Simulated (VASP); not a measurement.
# CeC2 (I4/mmm) in VASP: further runs, part 2 of 2

VASP 6.6.1.

## (5) Single point, PBE, collinear spin, ferromagnetic start

INCAR

```
PREC = Accurate ; ENCUT = 250
EDIFF = 1E-6 ; ISMEAR = 0
SIGMA = 0.05 ; LREAL = False
LASPH = True ; NELM = 100
ALGO = Normal ; ISIF = 2
LWAVE = False ; LCHARG = False
ISPIN = 2 ; MAGMOM = 1 0 0
LORBIT = 11 ; LMAXMIX = 6
GGA = PE ; ADDGRID = False
```

KPOINTS

```
regular mesh
0
Gamma
  6 6 6
```

POSCAR

```
CeC2
1.0
   -1.9375000000      1.9375000000      3.2385000000
    1.9375000000     -1.9375000000      3.2385000000
    1.9375000000      1.9375000000     -3.2385000000
Ce C
1 2
Direct
    0.0000000000      0.0000000000      0.0000000000
    0.5989000000      0.5989000000      0.0000000000
    0.4011000000      0.4011000000      0.0000000000
```

Potentials or basis: VASP PAW PBE potentials, release 64 (Ce, C).

Launch:

```sh
> cat potpaw_PBE.64/Ce/POTCAR potpaw_PBE.64/C/POTCAR > POTCAR
> mpirun -np 1 vasp_std > vasp.out
```

OUTCAR:

```text
PREC = Accurate
   ENCUT = 250
   EDIFF = 1E-6
   ISMEAR = 0
   LREAL = False
   LASPH = True
   NELM = 100
   ISIF = 2
   ISPIN = 2
   LORBIT = 11
   GGA = PE

 Found     30 irreducible k-points:

 Following reciprocal coordinates:
            Coordinates               Weight
  0.000000  0.000000  0.000000      1.000000
  0.166667 -0.000000  0.000000      8.000000
  0.333333 -0.000000  0.000000      8.000000
  0.500000  0.000000  0.000000      4.000000
  0.166667  0.166667  0.000000      8.000000
  0.333333  0.166667  0.000000     16.000000
   k-points           NKPTS =     30   k-points in BZ     NKDIM =     30   number of bands    NBANDS=     15
   number of dos      NEDOS =    301   number of ions     NIONS =      3
   total plane-waves  NPLWV =  13824
   dimension x,y,z NGX =    24 NGY =   24 NGZ =   24
   dimension x,y,z NGXF=    48 NGYF=   48 NGZF=   48
   ions per type =               1   2
   NGX,Y,Z   is equivalent  to a cutoff of   9.41,  9.41,  9.41 a.u.
   NGXF,Y,Z  is equivalent  to a cutoff of  18.81, 18.81, 18.81 a.u.
 SYSTEM =  unknown system
   PREC   = accura    normal or accurate (medium, high low for compatibility)
   ISTART =      0    job   : 0-new  1-cont  2-samecut
   ICHARG =      2    charge: 1-file 2-atom 10-const
   ISPIN  =      2    spin polarized calculation?
   LNONCOLLINEAR =      F non collinear calculations
   LSORBIT =      F    spin-orbit coupling
   LASPH  =      T    aspherical Exc in radial PAW
   ENCUT  =  250.0 eV  18.37 Ry    4.29 a.u.   5.47  5.47  5.47*2*pi/ulx,y,z
   NELM   =    100;   NELMIN=  2; NELMDL= -5     # of ELM steps
   EDIFF  = 0.1E-05   stopping-criterion for ELM
   LREAL  =      F    real-space projection
   EDIFFG = 0.1E-04   stopping-criterion for IOM
   NSW    =      0    number of steps for IOM
   IBRION =     -1    ionic relax: 0-MD 1-quasi-New 2-CG
   NFREE  =      0    steps in history (QN), initial steepest desc. (CG)
   ISIF   =      2    stress and relaxation
   ISYM   =      2    0-nonsym 1-usesym 2-fastsym
   POTIM  = 0.5000    time-step for ionic-motion
   TEBEG  =    0.0;   TEEND  =   0.0 temperature during run
   PSTRESS=    0.0 pullay stress
   NELECT =      20.0000    total number of electrons
[... 157 lines left out ...]
 [... further k-points ...]

 spin component 2

 k-point     1 :       0.0000    0.0000    0.0000
  band No.  band energies     occupation
      1     -28.0739      1.00000
      2     -10.6661      1.00000
      3     -10.6661      1.00000
      4     -10.4709      1.00000
      5      -8.6043      1.00000
      6       1.4960      1.00000
      7       1.6501      1.00000
      8       3.3084      1.00000
      9       3.3084      1.00000
     10       6.4945      0.81560
     11       6.4945      0.81556
     12       6.6624      0.00006
     13       7.0221      0.00000
     14       7.0718      0.00000
[... 77 lines left out ...]
      2     -11.5572      1.00000
      3     -10.8421      1.00000
      4     -10.6368      1.00000
      5      -7.7008      1.00000
      6      -0.0502      1.00000
      7       1.7929      1.00000
      8       2.5500      1.00000
      9       4.2482      1.00000
     10       6.4069      0.99963
     11       6.6119      0.00769
     12       6.6885      0.00000
     13       6.8565      0.00000
     14       6.9819      0.00000
     15       7.0793      0.00000

 [... further k-points ...]

------------------------ aborting loop because EDIFF is reached ----------------------------------------

  FORCE on cell =-STRESS in cart. coord.  units (eV):
  Direction    XX          YY          ZZ          XY          YZ          ZX
  --------------------------------------------------------------------------------------
  -------------------------------------------------------------------------------------
  Total       -6.0165366     -6.0165366     -5.5734304      0.0000000      0.0000000      0.0000000
  in kB     -198.2302040   -198.2302040   -183.6309368      0.0000000      0.0000000      0.0000000
  external PRESSURE =    -193.3637816 kB  Pullay stress =       0.0000000 kB

 VOLUME and BASIS-vectors are now :
 -----------------------------------------------------------------------------
  energy-cutoff  :      250.00
  volume of cell :       48.63
      direct lattice vectors                 reciprocal lattice vectors
    -1.937500000  1.937500000  3.238500000     0.000000000  0.258064516  0.154392466
     1.937500000 -1.937500000  3.238500000     0.258064516  0.000000000  0.154392466
     1.937500000  1.937500000 -3.238500000     0.258064516  0.258064516  0.000000000

 POSITION                                       TOTAL-FORCE (eV/Angst)
 -----------------------------------------------------------------------------------
      0.00000      0.00000      0.00000         0.000000      0.000000     -0.000000
      0.00000      0.00000      3.87908         0.000000      0.000000      2.334253
      0.00000      0.00000      2.59792        -0.000000     -0.000000     -2.334253
 -----------------------------------------------------------------------------------
    total drift:                               -0.000000      0.000000     -0.000000

  FREE ENERGIE OF THE ION-ELECTRON SYSTEM (eV)
  ---------------------------------------------------
  free  energy   TOTEN  =       -24.7809352601 eV

  energy  without entropy=      -24.7778741836  energy(sigma->0) =      -24.77940472

 total charge

# of ion       s       p       d       f       tot
--------------------------------------------------
    1        1.969   5.780   0.742   1.014   9.505
    2        0.897   1.603   0.000   0.000   2.501
    3        0.897   1.603   0.000   0.000   2.501
--------------------------------------------------
tot          3.764   8.986   0.742   1.014  14.506

 magnetization (x)

# of ion       s       p       d       f       tot
--------------------------------------------------
    1       -0.000   0.000  -0.000  -0.000  -0.000
    2        0.000   0.000   0.000   0.000   0.000
    3        0.000   0.000   0.000   0.000   0.000
--------------------------------------------------
tot         -0.000   0.000  -0.000  -0.000  -0.000
```

It took 13 s on 1 thread of Intel Xeon 6975P-C (Granite Rapids), shared host; peak memory 0.16 GiB.

The run converged, but a check on its numbers failed (symmetry, net force, bounds or a known fault of this set-up), so they aren't taken as properties of the crystal.

Caveat: the k mesh is coarse (spacing up to 0.38 Å⁻¹), so the values aren't converged; the cutoff lies under the usual one of these potentials, so the numbers hold a large basis-set error; the magnetic or orbital state may not be the lowest.

## (6) Single point, PBE, collinear spin, ferromagnetic start

INCAR is that of step 5.

KPOINTS is that of step 5.

POSCAR

```
CeC2
1.0
   -1.9375000000      1.9375000000      3.2385000000
    1.9375000000     -1.9375000000      3.2385000000
    1.9375000000      1.9375000000     -3.2385000000
Ce C
1 2
Direct
   -0.0165060000     -0.0090930000     -0.0098290000
    0.6046330000      0.5792940000     -0.0169570000
    0.4121730000      0.4009080000      0.0102970000
```

Potentials or basis: VASP PAW PBE potentials, release 64 (Ce, C).

Launch:

```sh
> cat potpaw_PBE.64/Ce/POTCAR potpaw_PBE.64/C/POTCAR > POTCAR
> mpirun -np 1 vasp_std > vasp.out
```

It took 34 s on 1 thread of Intel Xeon 6975P-C (Granite Rapids), shared host; peak memory 0.19 GiB.

The run converged, but a check on its numbers failed (symmetry, net force, bounds or a known fault of this set-up), so they aren't taken as properties of the crystal.

Caveat: the k mesh is coarse (spacing up to 0.38 Å⁻¹), so the values aren't converged; the cutoff lies under the usual one of these potentials, so the numbers hold a large basis-set error; the magnetic or orbital state may not be the lowest.
